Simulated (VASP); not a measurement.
Write the native input for VASP 6.6.1 that does the following.

- Task: single point
- Functional: PBEsol
- Potentials or basis: VASP PAW PBE potentials, release 64 (Ta_pv, Ru_pv)
- Cutoff: 520 eV
- k mesh: 16 × 16 × 16
- Occupations: gaussian, width 0.15 eV
- Spin: no spin polarisation
- Dipole correction: no
- Further INCAR settings: ALGO = Fast; EDIFF = 1e-06; NBANDS = 20

The structure of TaRu lies in POSCAR:

```
TaRu
1.0
    3.3782200000      0.0000000000      0.0000000000
    0.0000000000      3.3782200000      0.0000000000
    0.0000000000      0.0000000000      3.1870000000
Ta Ru
1 1
Direct
    0.5000000000      0.5000000000      0.5000000000
    0.0000000000      0.0000000000      0.0000000000
```

This cell differs from its parent crystal: strain +0.0600 x Voigt [1, 1, 0, 0, 0, 0].

One way to write it, as run:

INCAR

```
SYSTEM = TaRu
  PREC = Accurate
  ENCUT = 520
  EDIFF = 1E-6
  ISMEAR = 0
  SIGMA = 0.15
  LREAL = .FALSE.
  LASPH = .TRUE.
  NELM = 100
  ALGO = Fast
  ISIF = 2
  LWAVE = .FALSE.
  LCHARG = .FALSE.
  GGA = PS
  NBANDS = 20
```

KPOINTS

```
Automatic mesh
0
G
  16 16 16
  0 0 0
```

Potentials or basis: VASP PAW PBE potentials, release 64 (Ta_pv, Ru_pv).

Run with:

```console
$ cat potpaw_PBE.64/Ta_pv/POTCAR potpaw_PBE.64/Ru_pv/POTCAR > POTCAR
$ mpirun -np 1 vasp_std > vasp.out
```

It gave:

```yaml
Pressure: -30.8 GPa
Band_gap_on_the_k_mesh: zero (an odd number of electrons rules out a gap without spin polarisation)
```

Caveat: the cell differs from its parent crystal (strain +0.0600 x Voigt [1, 1, 0, 0, 0, 0]); the cell stands under tension; the PAW data sets were made with another functional, which shifts forces and pressure a little; spin-orbit coupling is left out, which moves the levels of the heavy elements.

Wall time 5.3 min on 1 thread of Intel Xeon 8259CL, on a shared host, peak memory 0.39 GiB.
